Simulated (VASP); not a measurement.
# ScSi2 (P6/mmm) in VASP: a series of runs

One crystal, ScSi2, is run at these levels: PBEsol; tasks: single point, relaxation of cell and atoms.

All numbers are computed with VASP 6.6.1; they aren't measurements. Logs are shortened: lines on timing, memory, paths and dates and some standing lists are left out, and cuts for length are marked.

## 1. Starting point

Symmetry: P6/mmm, No. 191, hexagonal system. Conventional cell: a = 4.008 Å, b = 4.008 Å, c = 3.546 Å, α = 90.00°, β = 90.00°, γ = 120.00°. Sc (site symmetry 6/mmm) is surrounded by 12 Si at 2.92 Å. Si (site symmetry -6m2) has 3 Si at 2.31 Å as nearest neighbours.

## 2. Single point, PBEsol

INCAR

```
SYSTEM = ScSi2
ALGO = Normal
EDIFF = 1E-7
ENCUT = 520
GGA = PS
ISIF = 2
ISMEAR = 0
LASPH = .True.
LCHARG = .True.
LELF = .True.
LREAL = .False.
LVHAR = .True.
LWAVE = .False.
NBANDS = 16
NELM = 100
PREC = Accurate
SIGMA = 0.1
```

KPOINTS

```
k-points
0
Gamma
  12 12 12
  0 0 0
```

POSCAR

```
ScSi2
1.0
    4.0080653126      0.0000000000      0.0000000000
   -2.0040326563      3.4710863807      0.0000000000
    0.0000000000      0.0000000000      3.5456738819
Sc Si
1 2
Direct
    0.0000000000      0.0000000000      0.0000000000
    0.3333333333      0.6666666667      0.5000000000
    0.6666666667      0.3333333333      0.5000000000
```

Potentials or basis: VASP PAW PBE potentials, release 64 (Sc_sv, Si).

The run is started by

```bash
$ cat potpaw_PBE.64/Sc_sv/POTCAR potpaw_PBE.64/Si/POTCAR > POTCAR
$ mpirun -np 1 vasp_std > vasp.out
```

OUTCAR:

```text
SYSTEM = ScSi2
   EDIFF = 1E-7
   ENCUT = 520
   GGA = PS
   ISIF = 2
   ISMEAR = 0
   LASPH = .True.
   LREAL = .False.
   NELM = 100
   PREC = Accurate

 ion  position               nearest neighbor table
   1  0.000  0.000  0.000-   2 2.92   3 2.92   2 2.92   3 2.92   2 2.92   2 2.92   3 2.92   3 2.92
                             3 2.92   3 2.92   2 2.92   2 2.92
   2  0.333  0.667  0.500-   3 2.31   3 2.31   3 2.31   1 2.92   1 2.92   1 2.92   1 2.92   1 2.92
                             1 2.92
   3  0.667  0.333  0.500-   2 2.31   2 2.31   2 2.31   1 2.92   1 2.92   1 2.92   1 2.92   1 2.92
                             1 2.92

  LATTYP: Found a hexagonal cell.
 ALAT       =     4.0080653126
 C/A-ratio  =     0.8846347565

  Lattice vectors:

 A1 = (   4.0080653126,   0.0000000000,   0.0000000000)
 A2 = (  -2.0040326563,   3.4710863807,   0.0000000000)
 A3 = (   0.0000000000,   0.0000000000,   3.5456738819)

Analysis of symmetry for initial positions (statically):
=====================================================================
 Subroutine PRICEL returns:
 Original cell was already a primitive cell.

 Routine SETGRP: Setting up the symmetry group for a
 hexagonal supercell.

 Subroutine GETGRP returns: Found 24 space group operations
 (whereof 24 operations were pure point group operations)
 out of a pool of 24 trial point group operations.

The static configuration has the point symmetry D_6h.

Analysis of symmetry for dynamics (positions and initial velocities):
=====================================================================
 Subroutine PRICEL returns:
 Original cell was already a primitive cell.

 Routine SETGRP: Setting up the symmetry group for a
 hexagonal supercell.

 Subroutine GETGRP returns: Found 24 space group operations
 (whereof 24 operations were pure point group operations)
 out of a pool of 24 trial point group operations.

The dynamic configuration has the point symmetry D_6h.

 Subroutine INISYM returns: Found 24 space group operations
 (whereof 24 operations are pure point group operations),
 and found     1 'primitive' translations

----------------------------------------------------------------------------------------

                                     Primitive cell

  volume of cell :      49.3286

  direct lattice vectors                    reciprocal lattice vectors
     4.008065313  0.000000000  0.000000000     0.249496932  0.144047121  0.000000000
    -2.004032656  3.471086381  0.000000000     0.000000000  0.288094242  0.000000000
     0.000000000  0.000000000  3.545673882     0.000000000  0.000000000  0.282033834

  length of vectors
     4.008065313  4.008065313  3.545673882     0.288094242  0.288094242  0.282033834

  position of ions in fractional coordinates (direct lattice)
     0.000000000  0.000000000  0.000000000
     0.333333333  0.666666667  0.500000000
     0.666666667  0.333333333  0.500000000

  ion indices of the primitive-cell ions
   primitive index   ion index
                 1           1
                 2           2
                 3           3

----------------------------------------------------------------------------------------

 KPOINTS: k-points

Automatic generation of k-mesh.
 Grid dimensions read from file:
 generate k-points for:   12   12   12

 Generating k-lattice:

  Cartesian coordinates                     Fractional coordinates (reciprocal lattice)
     0.020791411  0.012003927  0.000000000     0.083333333 -0.000000000  0.000000000
     0.000000000  0.024007854  0.000000000     0.000000000  0.083333333  0.000000000
     0.000000000  0.000000000  0.023502820     0.000000000  0.000000000  0.083333333

  Length of vectors
     0.024007854  0.024007854  0.023502820

  Shift w.r.t. Gamma in fractional coordinates (k-lattice)
     0.000000000  0.000000000  0.000000000

 Subroutine IBZKPT returns following result:
 ===========================================

 Found    133 irreducible k-points:

 Following reciprocal coordinates:
            Coordinates               Weight
  0.000000  0.000000  0.000000      1.000000
  0.083333  0.000000  0.000000      6.000000
  0.166667  0.000000  0.000000      6.000000
  0.250000  0.000000  0.000000      6.000000
  0.333333  0.000000  0.000000      6.000000
  0.416667  0.000000  0.000000      6.000000
[... 16 lines left out ...]
  0.250000  0.000000  0.083333     12.000000
  0.333333  0.000000  0.083333     12.000000
 [... further k-points ...]
   k-points           NKPTS =    133   k-points in BZ     NKDIM =    133   number of bands    NBANDS=     16
   number of dos      NEDOS =    301   number of ions     NIONS =      3
   total plane-waves  NPLWV =  25200
   dimension x,y,z NGX =    30 NGY =   30 NGZ =   28
   dimension x,y,z NGXF=    60 NGYF=   60 NGZF=   56
   ions per type =               1   2
   NGX,Y,Z   is equivalent  to a cutoff of  12.44, 12.44, 13.13 a.u.
   NGXF,Y,Z  is equivalent  to a cutoff of  24.89, 24.89, 26.26 a.u.
 SYSTEM =  ScSi2
   PREC   = accura    normal or accurate (medium, high low for compatibility)
   ISTART =      0    job   : 0-new  1-cont  2-samecut
   ICHARG =      2    charge: 1-file 2-atom 10-const
   ISPIN  =      1    spin polarized calculation?
   LNONCOLLINEAR =      F non collinear calculations
   LSORBIT =      F    spin-orbit coupling
   LASPH  =      T    aspherical Exc in radial PAW
   ENCUT  =  520.0 eV  38.22 Ry    6.18 a.u.   7.45  7.45  6.59*2*pi/ulx,y,z
   NELM   =    100;   NELMIN=  2; NELMDL= -5     # of ELM steps
   EDIFF  = 0.1E-06   stopping-criterion for ELM
   LREAL  =      F    real-space projection
   EDIFFG = 0.1E-05   stopping-criterion for IOM
   NSW    =      0    number of steps for IOM
   IBRION =     -1    ionic relax: 0-MD 1-quasi-New 2-CG
   NFREE  =      0    steps in history (QN), initial steepest desc. (CG)
   ISIF   =      2    stress and relaxation
   ISYM   =      2    0-nonsym 1-usesym 2-fastsym
   POTIM  = 0.5000    time-step for ionic-motion
   TEBEG  =    0.0;   TEEND  =   0.0 temperature during run
   PSTRESS=    0.0 pullay stress
   NELECT =      19.0000    total number of electrons
   NUPDOWN=      -1.0000    fix difference up-down
   EMIN   =  10.00;   EMAX   =-10.00  energy-range for DOS
   EFERMI =   0.00;   METHOD = LEGACY
   ISMEAR =     0;   SIGMA  =   0.10  broadening in eV -4-tet -1-fermi 0-gaus
   EFERMI_NEDOS =   21; number of points for ismear=-14 and -15
   IALGO  =     38    algorithm
   IMIX   =      4    mixing-type and parameters
     AMIX     =   0.40;   BMIX     =  1.00
     AMIX_MAG =   1.60;   BMIX_MAG =  1.00
  volume/ion in A,a.u.               =      16.44       110.96
  Fermi-wavevector in a.u.,A,eV,Ry     =   1.191131  2.250912 19.303867  1.418794
  Thomas-Fermi vector in A             =   2.327200
   LORBIT       =      0    0 simple, 1 ext, 2 COOP (PROOUT), +10 PAW based schemes
   GGA     = PS    functional components
   LHFCALC =     F    Hartree Fock is set to
   AEXX    =    0.0000 exact exchange contribution
   IVDW    =     0    specifies the selected vdW correction
   LEPSILON=     F    determine dielectric tensor
   LRPA    =     F    only Hartree local field effects (RPA)
 non-spin polarized calculation
 Gauss-broadening in eV      SIGMA  =   0.10
  energy-cutoff  :      520.00
  volume of cell :       49.33
 maximum number of plane-waves:      1351
 NGX is ok and might be reduce to    30
   NGX = 15   NGY = 15   NGZ = 13

 number of electron      18.9999998 magnetization

 Free energy of the ion-electron system (eV)
  ---------------------------------------------------
  ext. energy  EPLUGINS =         0.00000000
  ---------------------------------------------------
  free energy    TOTEN  =       -19.47312370 eV

  energy without entropy =      -19.46738139  energy(sigma->0) =      -19.47025255

 E-fermi :   8.0859     XC(G=0): -10.9893

 val. band max:        8.0755764686   @ k =   0.2500   0.0833   0.2500
 cond. band min:       8.1042175107   @ k =   0.1667   0.0000   0.5000
 fundamental gap:      0.0286410421
 Fermi energy:         8.0858991337

 k-point     1 :       0.0000    0.0000    0.0000
  band No.  band energies     occupation
      1     -41.3663      2.00000
      2     -20.1298      2.00000
      3     -20.1298      2.00000
      4     -20.0527      2.00000
      5      -4.6265      2.00000
      6       4.3264      2.00000
[... 8 lines left out ...]
     15      11.2412      0.00000
     16      11.2412      0.00000

 k-point     2 :       0.0833    0.0000    0.0000
  band No.  band energies     occupation
      1     -41.3661      2.00000
      2     -20.1335      2.00000
      3     -20.1306      2.00000
      4     -20.0523      2.00000
      5      -4.5420      2.00000
      6       3.7348      2.00000
[... 8 lines left out ...]
     15      11.3135      0.00000
     16      11.3917      0.00000

 k-point     3 :       0.1667    0.0000    0.0000
  band No.  band energies     occupation
      1     -41.3655      2.00000
      2     -20.1438      2.00000
      3     -20.1330      2.00000
      4     -20.0510      2.00000
      5      -4.2912      2.00000
      6       2.6422      2.00000
[... 8 lines left out ...]
     15      11.3642      0.00000
     16      11.8409      0.00000

 k-point     4 :       0.2500    0.0000    0.0000
  band No.  band energies     occupation
      1     -41.3647      2.00000
      2     -20.1578      2.00000
      3     -20.1362      2.00000
      4     -20.0494      2.00000
      5      -3.8830      2.00000
      6       1.4973      2.00000
[... 8 lines left out ...]
     15      11.4293      0.00000
     16      12.5767      0.00000

 k-point     5 :       0.3333    0.0000    0.0000
  band No.  band energies     occupation
      1     -41.3638      2.00000
      2     -20.1718      2.00000
      3     -20.1394      2.00000
      4     -20.0477      2.00000
      5      -3.3353      2.00000
      6       0.4051      2.00000
[... 8 lines left out ...]
     15      12.3915      0.00000
     16      12.7691      0.00000

 k-point     6 :       0.4167    0.0000    0.0000
  band No.  band energies     occupation
      1     -41.3633      2.00000
      2     -20.1819      2.00000
      3     -20.1417      2.00000
      4     -20.0465      2.00000
      5      -2.6953      2.00000
      6      -0.5658      2.00000
[... 8 lines left out ...]
     15      12.1423      0.00000
     16      13.2196      0.00000

 k-point     7 :       0.5000    0.0000    0.0000
  band No.  band energies     occupation
      1     -41.3630      2.00000
      2     -20.1856      2.00000
      3     -20.1426      2.00000
      4     -20.0461      2.00000
      5      -2.2568      2.00000
      6      -1.1152      2.00000
[... 8 lines left out ...]
     15      11.7460      0.00000
     16      13.3684      0.00000

 k-point     8 :       0.0833    0.0833    0.0000
  band No.  band energies     occupation
      1     -41.3657      2.00000
      2     -20.1404      2.00000
      3     -20.1324      2.00000
      4     -20.0514      2.00000
      5      -4.3743      2.00000
      6       2.9770      2.00000
[... 8 lines left out ...]
     15      11.4611      0.00000
     16      11.5826      0.00000

 k-point     9 :       0.1667    0.0833    0.0000
  band No.  band energies     occupation
      1     -41.3650      2.00000
      2     -20.1520      2.00000
      3     -20.1357      2.00000
      4     -20.0500      2.00000
      5      -4.0447      2.00000
      6       1.9653      2.00000
[... 8 lines left out ...]
     15      11.4753      0.00000
     16      12.1724      0.00000
[... 172 lines left out ...]
 k-point    19 :       0.3333    0.3333    0.0000
  band No.  band energies     occupation
      1     -41.3626      2.00000
      2     -20.1684      2.00000
      3     -20.1684      2.00000
      4     -20.0453      2.00000
      5      -1.3929      2.00000
      6      -1.3929      2.00000
[... 8 lines left out ...]
     15      12.9801      0.00000
     16      13.5357      0.00000

 k-point    20 :       0.0000    0.0000    0.0833
  band No.  band energies     occupation
      1     -41.3657      2.00000
      2     -20.1289      2.00000
      3     -20.1289      2.00000
      4     -20.0612      2.00000
      5      -4.5597      2.00000
      6       4.3854      2.00000
[... 8 lines left out ...]
     15      11.0389      0.00000
     16      11.0389      0.00000

 k-point    21 :       0.0833    0.0000    0.0833
  band No.  band energies     occupation
      1     -41.3655      2.00000
      2     -20.1326      2.00000
      3     -20.1297      2.00000
      4     -20.0607      2.00000
      5      -4.4762      2.00000
      6       3.7909      2.00000
[... 8 lines left out ...]
     15      11.0841      0.00000
     16      11.2072      0.00000

 k-point    22 :       0.1667    0.0000    0.0833
  band No.  band energies     occupation
      1     -41.3649      2.00000
      2     -20.1428      2.00000
      3     -20.1321      2.00000
      4     -20.0594      2.00000
      5      -4.2282      2.00000
      6       2.6936      2.00000
[... 8 lines left out ...]
     15      11.1188      0.00000
     16      11.6886      0.00000

 k-point    23 :       0.2500    0.0000    0.0833
  band No.  band energies     occupation
      1     -41.3641      2.00000
      2     -20.1567      2.00000
      3     -20.1352      2.00000
      4     -20.0576      2.00000
      5      -3.8248      2.00000
      6       1.5459      2.00000
[... 8 lines left out ...]
     15      11.4201      0.00000
     16      12.4555      0.00000

 k-point    24 :       0.3333    0.0000    0.0833
  band No.  band energies     occupation
      1     -41.3633      2.00000
      2     -20.1705      2.00000
      3     -20.1385      2.00000
      4     -20.0558      2.00000
      5      -3.2838      2.00000
      6       0.4544      2.00000
[... 8 lines left out ...]
     15      12.1997      0.00000
     16      12.7674      0.00000

 [... further k-points ...]
[... 5 lines left out ...]
  --------------------------------------------------------------------------------------
  -------------------------------------------------------------------------------------
  Total        0.0511419      0.0511419      0.0619197      0.0000000      0.0000000      0.0000000
  in kB        1.6610730      1.6610730      2.0111322      0.0000000      0.0000000      0.0000000
  external PRESSURE =       1.7777594 kB  Pullay stress =       0.0000000 kB

 VOLUME and BASIS-vectors are now :
 -----------------------------------------------------------------------------
  energy-cutoff  :      520.00
  volume of cell :       49.33
      direct lattice vectors                 reciprocal lattice vectors
     4.008065313  0.000000000  0.000000000     0.249496932  0.144047121  0.000000000
    -2.004032656  3.471086381  0.000000000     0.000000000  0.288094242  0.000000000
     0.000000000  0.000000000  3.545673882     0.000000000  0.000000000  0.282033834

 POSITION                                       TOTAL-FORCE (eV/Angst)
 -----------------------------------------------------------------------------------
      0.00000      0.00000      0.00000        -0.000000      0.000000      0.000000
     -0.00000      2.31406      1.77284        -0.000000      0.000000     -0.000000
      2.00403      1.15703      1.77284         0.000000      0.000000      0.000000
 -----------------------------------------------------------------------------------
    total drift:                                0.000000     -0.000000      0.000000

  FREE ENERGIE OF THE ION-ELECTRON SYSTEM (eV)
  ---------------------------------------------------
  free  energy   TOTEN  =       -19.4731236993 eV

  energy  without entropy=      -19.4673813924  energy(sigma->0) =      -19.47025255
```

It took 46 s on 1 thread of Intel Xeon 6975P-C (Granite Rapids), shared host; peak memory 0.23 GiB.

Results:

```yaml
Free_energy: -19.4731 eV
Pressure: 0.2 GPa
Band_gap_on_the_k_mesh: none (metal or under the smearing width)
```

Levels at points of the mesh, in eV from the Fermi level:
```tsv
k point	band 7	band 8	band 9	band 10	band 11	band 12
(0.00, 0.00, 0.00)	-3.76	-1.42	-1.24	-1.22	0.61	0.61
(0.50, 0.00, 0.00)	-4.37	-2.87	-1.53	1.27	1.61	1.88
(0.00, 0.00, 0.50)	-2.41	-2.41	-1.47	-1.47	0.14	0.14
(0.50, 0.00, 0.50)	-4.58	-4.20	-3.69	-0.38	2.11	2.31
```

Caveat: the PAW data sets were made with another functional, which shifts forces and pressure a little.

## 3. Relaxation of cell and atoms, PBEsol

This run uses another cell than the first one, of 16.39 Å³/atom, 0.996 times its volume.

INCAR

```
SYSTEM = ScSi2
PREC = Accurate
ENCUT = 600
EDIFF = 1E-6
ISMEAR = 0
SIGMA = 0.1
LREAL = .FALSE.
LASPH = .TRUE.
NELM = 100
ALGO = Normal
ISIF = 3
LWAVE = .FALSE.
LCHARG = .FALSE.
GGA = PS
IBRION = 2
NSW = 100
EDIFFG = -0.01
```

KPOINTS

```
Automatic mesh
0
G
  12 12 12
  0 0 0
```

POSCAR

```
ScSi2
1.0
    4.0104298709      0.0000000000      0.0000000000
   -2.0052149354      3.4731341483      0.0000000000
    0.0000000000      0.0000000000      3.5290858336
Sc Si
1 2
Direct
    0.0000000000      0.0000000000      0.0000000000
    0.3333333333      0.6666666667      0.5000000000
    0.6666666667      0.3333333333      0.5000000000
```

Potentials or basis: VASP PAW PBE potentials, release 64 (Sc_sv, Si).

The run is started by

```bash
$ cat potpaw_PBE.64/Sc_sv/POTCAR potpaw_PBE.64/Si/POTCAR > POTCAR
$ mpirun -np 1 vasp_std > vasp.out
```

Wall time 80 s (1 thread of Intel Xeon 6975P-C (Granite Rapids), shared host); peak memory 0.26 GiB.

It converged, with:

```yaml
Free_energy: -19.4737 eV
Relaxed_volume: 16.48 Å³/atom
Relaxed_cell: a = 4.011 Å, b = 4.011 Å, c = 3.549 Å, α = 90.00°, β = 90.00°, γ = 120.00°
Space_group_after_relaxing_to_0.05_Å: P6/mmm (No. 191)
Energy_gained_by_relaxing: 0.2 meV/atom
Ionic_steps: 4
Pressure_after_relaxing: 0.0 GPa
Band_gap_on_the_k_mesh: none (metal or under the smearing width)
```

Stress tensor (GPa, compression positive):
```
-0.06  0.00  0.00
 0.00 -0.06  0.00
 0.00  0.00  0.04
```

Step by step:
```
step  energy change (eV)  largest force (eV/Å)  pressure (GPa)  volume (Å³)
   1              0.0000                0.0000            0.44        49.16
   2             -0.0006                0.0000           -0.16        49.48
   3             -0.0006                0.0000           -0.13        49.46
   4             -0.0007                0.0000           -0.03        49.44
```

Final structure:
```
CELL_PARAMETERS angstrom
4.01101 0.00000 0.00000
-2.00550 3.47364 0.00000
0.00000 0.00000 3.54855
ATOMIC_POSITIONS crystal
Sc 0.00000 0.00000 0.00000
Si 0.33333 0.66667 0.50000
Si 0.66667 0.33333 0.50000
```

Levels at points of the mesh, in eV from the Fermi level:
| k point | band 7 | band 8 | band 9 | band 10 | band 11 | band 12 |
| --- | --- | --- | --- | --- | --- | --- |
| (0.00, 0.00, 0.00) | -3.75 | -1.42 | -1.23 | -1.22 | 0.61 | 0.61 |
| (0.50, 0.00, 0.00) | -4.36 | -2.86 | -1.53 | 1.27 | 1.61 | 1.88 |
| (0.00, 0.00, 0.50) | -2.41 | -2.41 | -1.47 | -1.47 | 0.14 | 0.14 |
| (0.50, 0.00, 0.50) | -4.57 | -4.19 | -3.68 | -0.38 | 2.11 | 2.31 |

Caveat: the PAW data sets were made with another functional, which shifts forces and pressure a little.

[end of part 1 of 2]
